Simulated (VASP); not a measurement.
# A VASP study of GaN (r2SCAN + rVV10): structure first, properties next

Aim: relax GaN with r2SCAN + rVV10, compute its properties on that cell and hold them against experiment. The steps: relaxing cell and atoms (r2SCAN + rVV10), second relaxation, density, ELF and potential (r2SCAN + rVV10), bands along the symmetry lines (r2SCAN + rVV10), density of states (r2SCAN + rVV10), vibrations at Γ (r2SCAN + rVV10), elastic constants (r2SCAN + rVV10), independent-particle dielectric function (r2SCAN + rVV10) and bands along the symmetry lines (r2SCAN + rVV10 + SOC). Left out of this account: 1 further run (core levels: core levels are not valid at this level). The start is a cell from a database of measured crystal structures.

Method: r2SCAN with rVV10; plane waves and PAW (Ga_d, N), in the first sound run; inputs show where later runs differ, in VASP 6.6.1.

**Measured values to reproduce.**

“Vacancy defect in bulk and at (10overline10) surface of GaN: A combined first-principles theoretical and experimental analysis” (2017, arxiv:1710.05670) quotes from earlier work for GaN, wurtzite (bulk w-GaN, literature): lattice constant a (a, Expt. column of Table I) 3.189 Å; lattice constant c (c, Expt. column of Table I) 5.186 Å.

For GaN, wurtzite (literature experimental value, sample not described, 2 K), “On the origin of Blue Luminescence in Mg doped GaN” (2017, arxiv:1708.04036) quotes earlier work: band gap (band gap at 2 K) 3.51 eV [Literature value quoted for comparison without method or sample details; may be an …].

“Dual Optical Marker Raman Characterization of Strained GaN-channels on AlN Using AlN/GaN/AlN Quantum Wells and 15N Isotopes” (2015, arxiv:1502.00072) reports for GaN, wurtzite, by Raman spectroscopy, 488 nm, backscattering (bulk single crystal used as calibration reference): Raman mode (E2(high)) 567.4 cm⁻¹ [bulk reference crystal measured as a calibration].

Report form: the programs' logs are mostly left out.

The database entry behind the starting cell differs from later determinations by our own check (thin film, about 0.3 % long), so it need not match the best structure at ambient conditions.

### 1. The starting structure

Before any relaxation, the start is as follows. Symmetry: P6_3mc, No. 186, hexagonal system. Conventional cell: a = 3.197 Å, b = 3.197 Å, c = 5.207 Å, α = 90.00°, β = 90.00°, γ = 120.00°. Ga has 4 N at 1.95 to 1.97 Å nearest. N has 4 Ga at 1.95 to 1.97 Å nearest. Farther neighbours and most contacts between anions are not listed.

Structure file:

```cif
data_structure
_symmetry_space_group_name_H-M 'P6_3mc'
_symmetry_Int_Tables_number 186
_cell_length_a 3.1972
_cell_length_b 3.1972
_cell_length_c 5.2070
_cell_angle_alpha 90.000
_cell_angle_beta 90.000
_cell_angle_gamma 120.000
_cell_volume 46.10
loop_
_atom_site_label
_atom_site_type_symbol
_atom_site_symmetry_multiplicity
_atom_site_Wyckoff_symbol
_atom_site_fract_x
_atom_site_fract_y
_atom_site_fract_z
_atom_site_occupancy
Ga1 Ga 2 b 0.66667 0.33333 0.59120 1
N1 N 2 b 0.66667 0.33333 0.96880 1
```

### 2. Relaxing cell and atoms (r2SCAN + rVV10)

Properties are meant for the cell that this level of theory prefers, so cell and atoms are relaxed first (ISIF = 3) until forces and stress are small; EDIFFG sets the threshold. r2SCAN adds the kinetic-energy density, costs more than a GGA and is run with LASPH. LUSE_VDW switches on a nonlocal correlation term for dispersion.

INCAR reads:

```
SYSTEM = GaN
PREC = Accurate
ENCUT = 520
EDIFF = 1E-06
NELM = 100
ISMEAR = 0
SIGMA = 0.05
LREAL = .FALSE.
ALGO = Normal
METAGGA = R2SCAN
LUSE_VDW = .TRUE.
IVDW_NL = 2
BPARAM = 11.95
CPARAM = 0.0093
LASPH = .TRUE.
NBANDS = 24
LORBIT = 11
LWAVE = .FALSE.
LCHARG = .FALSE.
KPAR = 4
IBRION = 2
NSW = 60
ISIF = 3
EDIFFG = -0.01
```

POSCAR reads:

```
GaN
1.0
    3.1972000000      0.0000000000      0.0000000000
   -1.5986000000      2.7688564210      0.0000000000
    0.0000000000      0.0000000000      5.2070000000
Ga N
2 2
Direct
    0.6666666667      0.3333333333      0.5912000000
    0.3333333333      0.6666666667      0.0912000000
    0.6666666667      0.3333333333      0.9688000000
    0.3333333333      0.6666666667      0.4688000000
```

KPOINTS reads:

```
Automatic mesh
0
Gamma
8 8 5
0 0 0
```

The projector-augmented-wave data sets are Ga_d and N (PBE family, release 64).

Started as:

```console
$ mpirun -np 4 vasp_std
```

Run time: 4 min. Hardware: 4 MPI ranks of AMD EPYC 7R43, shared host; peak memory 0.99 GiB; 16 min of CPU time.

The gap is read on the k-mesh alone, so it is an upper bound where the band edges lie off the mesh. The PAW data sets were made with PBE, which is usual practice but a small mismatch for other functionals. The run keeps the 12 symmetry operations of its start, so it cannot find a distortion of lower symmetry.

Relaxation path:

| step | energy less that of the first step (eV) | largest force (eV/Å) | pressure (GPa) | volume (Å³) |
| --- | --- | --- | --- | --- |
| 1 | 0.0000 | 0.0595 | -2.75 | 46.10 |
| 2 | 0.0003 | 0.0331 | 3.07 | 44.79 |
| 3 | -0.0060 | 0.0163 | 0.07 | 45.44 |
| 4 | -0.0060 | 0.0175 | -0.10 | 45.45 |
| 5 | -0.0060 | 0.0043 | -0.02 | 45.45 |

| conventional cell, symmetrised | before | after | change |
| --- | --- | --- | --- |
| a (Å) | 3.197 | 3.183 | -0.5 % |
| b (Å) | 3.197 | 3.183 | -0.5 % |
| c (Å) | 5.207 | 5.181 | -0.5 % |
| volume (Å³/atom) | 11.52 | 11.36 | -1.4 % |

Final coordinates:

```xyz
4
Lattice="3.1827 0.0000 0.0000 -1.5914 2.7563 0.0000 0.0000 0.0000 5.1814" Properties=species:S:1:pos:R:3 pbc="T T T"
Ga    1.5914    0.9188    3.0653
Ga    0.0000    1.8375    0.4746
N     1.5914    0.9188    5.0177
N     0.0000    1.8375    2.4270
```

This step gave:

```
electrons                       : 36
bands                           : 24
irreducible k-points            : 30
symmetry operations             : 12
free energy (TOTEN)             : -42.83 eV
Fermi energy                    : 5.3 eV
pressure                        : -0.02239 GPa
metallic                        : no
valence top at k                : 0, 0, 0
conduction bottom at k          : 0, 0, 0
least direct gap at k           : 0, 0, 0
SCF cycles over all ionic steps : 41
gap on the k-mesh               : 2.312 eV
least direct gap on the k-mesh  : 2.312 eV
```

It ends with a largest force of 0.004 eV/Å and a pressure of -0.02 GPa. The volume lies -1.4 % from that of the database's start, which holds the thermal and zero-point expansion of its experiment.

### 3. Second relaxation

A relaxation keeps the plane waves of the cell it began with, so it is repeated from the new cell, on a basis made for it.

INCAR is that of step 2.

POSCAR reads:

```
GaN
1.0
    3.1827274729      0.0000000000      0.0000000000
   -1.5913637365      2.7563228449      0.0000000000
    0.0000000000      0.0000000000      5.1813946346
Ga N
2 2
Direct
    0.6666666667      0.3333333333      0.5915951466
    0.3333333333      0.6666666667      0.0915951466
    0.6666666667      0.3333333333      0.9684048534
    0.3333333333      0.6666666667      0.4684048534
```

KPOINTS is that of step 2.

Started as:

```console
$ mpirun -np 4 vasp_std
```

It took 75 s on 4 MPI ranks; peak memory 0.98 GiB.

Little changed from the start: no atom moved by 0.005 Å and no cell edge by 0.1 %.

This step gave:

```
Fermi energy                    : 5.333 eV
pressure                        : -0.03784 GPa
SCF cycles over all ionic steps : 14
```

It ends with a largest force of 0.005 eV/Å and a pressure of -0.04 GPa. The volume moved by under 0.01 %: the run met its threshold at the first step.

### 4. Density, ELF and potential (r2SCAN + rVV10)

A single point on the relaxed cell gives a clean self-consistent state, with density, ELF and potential written out.

Changes to INCAR since step 3:

```diff
@@ -18,7 +18,5 @@
 LWAVE = .FALSE.
-LCHARG = .FALSE.
-KPAR = 4
-IBRION = 2
-NSW = 60
-ISIF = 3
-EDIFFG = -0.01
+LCHARG = .TRUE.
+ISIF = 2
+LELF = .TRUE.
+LVHAR = .TRUE.
```

POSCAR is that of step 3.

KPOINTS is that of step 3.

Started as:

```console
$ mpirun -np 4 vasp_std
```

It took 51 s on 4 MPI ranks; peak memory 0.54 GiB.

Numbers from this step:

```
SCF cycles : 14
```

Valence electrons inside each PAW sphere by angular momentum. Sphere charges, by row:

| atom | s (e) | p (e) | d (e) | tot (e) |
| --- | --- | --- | --- | --- |
| Ga1 | 0.754 | 0.883 | 10.19 | 11.83 |
| Ga2 | 0.754 | 0.883 | 10.19 | 11.83 |
| N3 | 1.231 | 2.546 | 0 | 3.777 |
| N4 | 1.231 | 2.546 | 0 | 3.777 |

Electrostatic potential energy in the ac plane at fractional y = 0.333, with atoms of Ga and N within 0.2 Å of it. With pseudopotentials it is smooth inside the atoms' cores, unlike the true potential.

Ten even steps from '0' (-48 eV) to '9' (3 eV):
```
9999999830230179
9999999840000289
9999999973002699
9999999998667899
9999999999888999
9999999987777899
9999999865445679
9999998643222458
9999997531000247
8999997420000136
8999997420000136
9999997521000246
9999998642112357
9999999864334579
9999999987666799
9999999999888999
9999999999999999
9999999999999999
9999999999999999
9999999999999999
9888899999999999
9877789999999999
8777789999999999
8777789987446899
9877789861000589
9888899830010279
```
Columns run along a (3.2 Å; values clipped at the 3rd and 97th percentile), rows up along c (5.2 Å). Atoms in or near the plane, at fractional coordinates: Ga at (0.67, 0.59), N at (0.67, 0.97).

ELF in the ac plane at fractional y = 0.333, with atoms of Ga and N within 0.2 Å of it. It is the smooth field of the valence electrons, not physical close to the nuclei.

Ten even steps from '_' (0.02) to '@' (0.86):
```
++::....::==##@@@@**::..++%%@@%%
++::....::==##@@@@##++==##%%@@%%
==::..__..==**%%@@@@%%%%@@@@%%##
--..____..::++##%%@@@@@@@@@@%%**
::________..--++##%%%%%%%%##**==
..________..::----==++++====--::
..________....::::----------::..
..............::::........::::..
::::::--::::::::..________..::::
::--======--::::..__________::::
--++****++==--::..____..____::--
==**####**++----..________..::--
++########**==--::..______::----
++########**==--::::....::::::--
++**####****==::::::::::::::::--
==++******++==::............::--
--==++++====::....________....::
::--------::..________________..
....::::::....__________________
..............____........______
..............::::--------::::..
::::::::::::::==++********++==::
::::::::::::--**##%%%%%%%%%%##==
--::::::::--++##@@@@@@@@@@@@%%**
==::::::::--**@@@@%%####%%@@@@##
++::....::==##@@@@##----**@@@@%%
```
Columns run along a (3.2 Å), rows up along c (5.2 Å). Atoms in or near the plane, at fractional coordinates: Ga at (0.67, 0.59), N at (0.67, 0.97).

Valence density in the ac plane at fractional y = 0.333, with atoms of Ga and N within 0.2 Å of it. It is the smooth field of the valence electrons, not physical close to the nuclei.

Ten steps, logarithmic in the rise over the least value, from '0' (0 e/Å³) to '9' (15 e/Å³):
```
2111123456666643
2100112356666543
1000012345665432
1000001234554322
0000001223343321
0000001123333221
0000001134554321
1000001256777531
1111112468998752
2111112579999863
2222222579999863
2222222478998753
2222222357887642
2222222234555322
2222222112222211
1122211111111111
1111111000000000
0111100000000000
0011000000000000
0011100000000000
1111111111111111
1122211112222211
2222222223333322
2222222344554432
2222223345666543
2211223456666543
```
Columns run along a (3.2 Å), rows up along c (5.2 Å). Atoms in or near the plane, at fractional coordinates: Ga at (0.67, 0.59), N at (0.67, 0.97).

In this run the pressure is -0.04 GPa, small enough to go on.

### 5. Bands along the symmetry lines (r2SCAN + rVV10)

Levels along the symmetry lines show where the bands peak and cross; KPOINTS_OPT computes them in the converged potential.

Changes to INCAR since step 4:

```diff
@@ -15,8 +15,6 @@
 LASPH = .TRUE.
-NBANDS = 24
+NBANDS = 32
 LORBIT = 11
 LWAVE = .FALSE.
-LCHARG = .TRUE.
-ISIF = 2
-LELF = .TRUE.
-LVHAR = .TRUE.
+LCHARG = .FALSE.
+KPAR = 4
```

POSCAR is that of step 4.

KPOINTS is that of step 4.

KPOINTS_OPT reads:

```
Line mode
16
Line-mode
Reciprocal
  0.00000000   0.00000000   0.00000000 GAMMA
  0.50000000   0.00000000   0.00000000 M

  0.50000000   0.00000000   0.00000000 M
  0.33333333   0.33333333   0.00000000 K

  0.33333333   0.33333333   0.00000000 K
  0.00000000   0.00000000   0.00000000 GAMMA

  0.00000000   0.00000000   0.00000000 GAMMA
  0.00000000   0.00000000   0.50000000 A

  0.00000000   0.00000000   0.50000000 A
  0.50000000   0.00000000   0.50000000 L

  0.50000000   0.00000000   0.50000000 L
  0.33333333   0.33333333   0.50000000 H

  0.33333333   0.33333333   0.50000000 H
  0.00000000   0.00000000   0.50000000 A

  0.50000000   0.00000000   0.50000000 L
  0.50000000   0.00000000   0.00000000 M

  0.33333333   0.33333333   0.00000000 K
  0.33333333   0.33333333   0.50000000 H
```

Started as:

```console
$ mpirun -np 4 vasp_std
```

The job ended after 3.2 min (4 MPI ranks; peak memory 0.99 GiB).

Spin-orbit coupling is off here; it would split degenerate levels.

This step gave:

| Property | Result |
| --- | --- |
| bands | 32 |
| Fermi energy | 5.404 eV |
| pressure | -0.05173 GPa |
| least gap on mesh and path | 2.312 eV |
| least direct gap on mesh and path | 2.312 eV |

Electronic bands along the path, in eV, zero at the valence-band top; v1 is the highest filled band, c1 the lowest empty one:

| point | v4 | v3 | v2 | v1 | c1 | c2 | c3 | c4 |
| --- | --- | --- | --- | --- | --- | --- | --- | --- |
| Γ | -1.07 | -0.04 | 0.00 | 0.00 | 2.31 | 4.79 | 9.92 | 10.57 |
| 0.53 of the way | -3.16 | -2.15 | -0.83 | -0.57 | 4.91 | 6.48 | 7.78 | 9.14 |
| M | -4.31 | -2.85 | -2.25 | -1.03 | 5.53 | 6.10 | 6.51 | 9.34 |
| 0.53 of the way | -4.39 | -3.65 | -2.45 | -2.04 | 5.97 | 7.33 | 7.34 | 9.15 |
| K | -5.43 | -3.06 | -3.06 | -2.81 | 5.54 | 8.52 | 8.52 | 9.02 |
| 0.47 of the way | -4.02 | -2.66 | -1.20 | -1.04 | 5.68 | 7.41 | 7.86 | 8.20 |
| Γ | -1.07 | -0.04 | 0.00 | 0.00 | 2.31 | 4.79 | 9.92 | 10.57 |
| 0.47 of the way | -0.94 | -0.94 | -0.14 | -0.14 | 3.42 | 4.88 | 9.55 | 10.35 |
| A | -0.55 | -0.55 | -0.55 | -0.55 | 4.74 | 4.74 | 9.15 | 9.15 |
| 0.47 of the way | -2.09 | -2.09 | -1.26 | -1.26 | 5.77 | 5.77 | 8.26 | 8.26 |
| L | -2.01 | -2.01 | -1.96 | -1.96 | 4.85 | 4.85 | 8.40 | 8.40 |
| 0.47 of the way | -3.19 | -3.19 | -1.65 | -1.65 | 5.75 | 5.75 | 8.74 | 8.74 |
| H | -4.32 | -4.32 | -1.53 | -1.53 | 7.00 | 7.00 | 7.83 | 7.83 |
| 0.53 of the way | -2.11 | -2.11 | -1.75 | -1.75 | 6.15 | 6.15 | 8.25 | 8.25 |
| A | -0.55 | -0.55 | -0.55 | -0.55 | 4.74 | 4.74 | 9.15 | 9.15 |
| jump to L | -2.01 | -2.01 | -1.96 | -1.96 | 4.85 | 4.85 | 8.40 | 8.40 |
| 0.47 of the way | -3.28 | -2.58 | -1.70 | -1.38 | 4.70 | 5.55 | 8.26 | 8.42 |
| M | -4.31 | -2.85 | -2.25 | -1.03 | 5.53 | 6.10 | 6.51 | 9.34 |
| jump to K | -5.43 | -3.06 | -3.06 | -2.81 | 5.54 | 8.52 | 8.52 | 9.02 |
| 0.53 of the way | -5.10 | -3.38 | -2.17 | -2.17 | 6.41 | 7.74 | 7.74 | 8.75 |
| H | -4.32 | -4.32 | -1.53 | -1.53 | 7.00 | 7.00 | 7.83 | 7.83 |

Of the projections kept (Ga, N), the largest for each band there; the rest of the weight can lie on other orbitals:

| point | v4 | v3 | v2 | v1 | c1 | c2 | c3 | c4 |
| --- | --- | --- | --- | --- | --- | --- | --- | --- |
| Γ | N 0.71 | N 0.78 | N 0.77 | N 0.77 | N 0.57 | Ga 0.72 | N 0.81 | Ga 1.00 |
| M | N 0.56 | N 0.66 | N 0.64 | N 0.72 | Ga 0.89 | Ga 0.62 | Ga 0.54 | N 0.63 |
| K | Ga 0.56 | N 0.62 | N 0.62 | N 0.63 | Ga 0.90 | N 0.55 | N 0.55 | N 0.69 |
| Γ | N 0.71 | N 0.78 | N 0.77 | N 0.77 | N 0.57 | Ga 0.72 | N 0.81 | Ga 1.00 |
| A | N 0.74 | N 0.74 | N 0.74 | N 0.74 | N 0.53 | N 0.53 | Ga 0.64 | Ga 0.64 |
| L | N 0.68 | N 0.68 | N 0.68 | N 0.68 | Ga 0.75 | Ga 0.75 | Ga 0.78 | Ga 0.78 |

The path finds the gap of the mesh within 0.02 eV, so the mesh comes close to both band edges.

### 6. Density of states (r2SCAN + rVV10)

A density of states needs more k-points than a total energy; ISMEAR = -5 takes tetrahedra, and LORBIT projects the states on the PAW spheres. The mesh is finer than in the run before.

Changes to INCAR since step 5:

```diff
@@ -5,3 +5,3 @@
 NELM = 100
-ISMEAR = 0
+ISMEAR = -5
 SIGMA = 0.05
@@ -20 +20,2 @@
 KPAR = 4
+NEDOS = 2001
```

POSCAR is that of step 5.

KPOINTS reads:

```
Automatic mesh
0
Gamma
12 12 7
0 0 0
```

Started as:

```console
$ mpirun -np 4 vasp_std
```

Elapsed: 2.3 min, on 4 MPI ranks; peak memory 1.2 GiB; 9.1 min of CPU time.

This step gave:

| Item | Value |
| --- | --- |
| irreducible k-points | 76 |
| Fermi energy | 5.096 eV |
| pressure | -0.03729 GPa |

The density of states has structure finer than the step of the table below, so its rows give means over 1 eV, whole bins alone (the curve runs from -12.0 to 10.2 eV). Peaks (eV: height): total -11.9: 3.69, -6.1: 2.98, -1.5: 5.37, 8.8: 4.44; N p -6.1: 0.848, -1.5: 2.77, 8.8: 1.17; Ga p -11.9: 0.171, -1.5: 0.807, 5.9: 0.297, 8.8: 0.493; Ga d -11.9: 2.15, -1.5: 0.358, 8.8: 0.299; Ga s -6.1: 0.937, 6.4: 0.288, 8.2: 0.487, 8.8: 1.03.

States under -12.0 eV and over 10.2 eV are left out. Density of states against energy, zero at the valence-band top; means over each step; values in states/eV/cell:

| energy (eV) | total | N p | Ga p | Ga d | Ga s | N s |
| --- | --- | --- | --- | --- | --- | --- |
| -8 | 0 | 0 | 0 | 0 | 0 | 0 |
| -7 | 0.369 | 0.101 | 0.0248 | 0.00937 | 0.107 | 0.00354 |
| -6 | 2.02 | 0.573 | 0.115 | 0.0696 | 0.601 | 0.0479 |
| -5 | 1.08 | 0.325 | 0.104 | 0.0589 | 0.204 | 0.0586 |
| -4 | 1.32 | 0.470 | 0.202 | 0.0647 | 0.115 | 0.0355 |
| -3 | 1.94 | 0.803 | 0.328 | 0.100 | 0.0841 | 0.0299 |
| -2 | 2.82 | 1.35 | 0.443 | 0.182 | 0.0491 | 0.0179 |
| -1 | 2.16 | 1.16 | 0.270 | 0.187 | 0.0134 | 0.00646 |
| 0 | 0.301 | 0.177 | 0.0217 | 0.0359 | 2.6e-4 | 2.1e-4 |
| 1 | 0 | 0 | 0 | 0 | 0 | 0 |
| 2 | 2.0e-4 | 1.4e-5 | 0 | 0 | 4.4e-5 | 5.9e-5 |
| 3 | 0.0360 | 0.00518 | 9.1e-4 | 2.2e-4 | 0.00703 | 0.00950 |
| 4 | 0.143 | 0.0276 | 0.00797 | 0.00109 | 0.0236 | 0.0313 |
| 5 | 1.06 | 0.129 | 0.138 | 0.0442 | 0.162 | 0.146 |
| 6 | 1.81 | 0.226 | 0.258 | 0.130 | 0.250 | 0.152 |
| 7 | 1.10 | 0.196 | 0.131 | 0.0786 | 0.183 | 0.0671 |
| 8 | 1.75 | 0.383 | 0.201 | 0.143 | 0.337 | 0.0388 |
| 9 | 2.01 | 0.521 | 0.258 | 0.137 | 0.408 | 0.0179 |

The gap on this mesh is 2.31 eV. In the top eV of the valence band the largest shares in the PAW spheres are N p 57 %, Ga d 11 % and Ga p 10 %; in the lowest eV of the conduction band, N s 27 %, Ga s 20 % and N p 13 %. The rest lies in smaller channels or between the spheres.

### 7. Vibrations at Γ (r2SCAN + rVV10)

Zone-centre modes test whether the atoms sit at a minimum within this cell. IBRION = 6 takes the force constants from differences of forces between displaced cells, so the forces must be tight.

INCAR reads:

```
SYSTEM = GaN
PREC = Accurate
ENCUT = 520
EDIFF = 1E-08
NELM = 100
ISMEAR = 0
SIGMA = 0.05
LREAL = .FALSE.
ALGO = Normal
METAGGA = R2SCAN
LUSE_VDW = .TRUE.
IVDW_NL = 2
BPARAM = 11.95
CPARAM = 0.0093
LASPH = .TRUE.
NBANDS = 24
LORBIT = 11
LWAVE = .FALSE.
LCHARG = .FALSE.
KPAR = 4
IBRION = 6
NFREE = 2
POTIM = 0.015
ISIF = 2
NSW = 1
```

POSCAR is that of step 6.

KPOINTS reads:

```
Automatic mesh
0
Gamma
16 16 9
0 0 0
```

Started as:

```console
$ mpirun -np 4 vasp_std
```

Wall time 82 min (4 MPI ranks); peak memory 6.5 GiB.

The last energy, forces, stress and levels in OUTCAR belong to the last displaced cell, not to the cell of POSCAR.

Numbers from this step:

```
bands                     : 24
irreducible k-points      : 150
pressure of the cell      : -0.01500 GPa
largest force of the cell : 0.004799 eV/Å
```

Transverse limit, no LO-TO splitting. The modes at Γ (shares of kinetic energy by element, %) (negative means imaginary):

| mode | frequency (cm⁻¹) | symmetry | Ga % | N % |
| --- | --- | --- | --- | --- |
| 1 | -6.8 | acoustic | 82 | 18 |
| 2 | -1.9 | acoustic | 83 | 17 |
| 3 | -1.9 | acoustic | 83 | 17 |
| 4 | 147.8 | E2 | 88 | 12 |
| 5 | 147.8 | E2 | 88 | 12 |
| 6 | 347.8 | B | 100 | 0 |
| 7 | 538.4 | A1 | 18 | 82 |
| 8 | 561.5 | E1 | 17 | 83 |
| 9 | 561.5 | E1 | 17 | 83 |
| 10 | 570.4 | E2 | 12 | 88 |
| 11 | 570.4 | E2 | 12 | 88 |
| 12 | 701.2 | B | 0 | 100 |

Displacements in mode 4 (147.8 cm⁻¹), the largest set to 1:
```
Ga1 -1.00 -0.44  0.00
Ga2  1.00  0.44  0.00
N3   0.82  0.36  0.00
N4  -0.82 -0.36  0.00
```

Displacements in mode 12 (701.2 cm⁻¹), the largest set to 1:
```
Ga1  0.00  0.00  0.02
Ga2  0.00  0.00 -0.02
N3   0.00  0.00 -1.00
N4   0.00  0.00  1.00
```

The three acoustic modes lie within 6.8 cm⁻¹ of zero, and all others are real. By the characters of their eigenvectors the optical modes sort into (cm⁻¹) Raman active: E2 148, A1 538, E1 561, E2 570; infrared active: A1 538, E1 561; silent: B 348, B 701. B labels carry no number here, since it depends on the setting of the axes.

(Part 1 of 2 ends here.)

[Lines on the potential files, build, host, timing and source positions are cut from VASP's logs without a mark.]

[Logs are printed without paths, hosts, clocks, repeated set-up lines and the standing remarks that a program may print on its own settings, such as how far it seeks lower states.]

[Hosts, paths, dates, database ids (printed as entryN), source tags and the programs' standing remarks are cut or masked in the printed files.]

[A measured line is paired with the nearest computed mode of its activity, which favours agreement.]

[In band tables of VASP the shares of atoms and orbitals are scaled to a sum of 1 inside the atoms' spheres.]
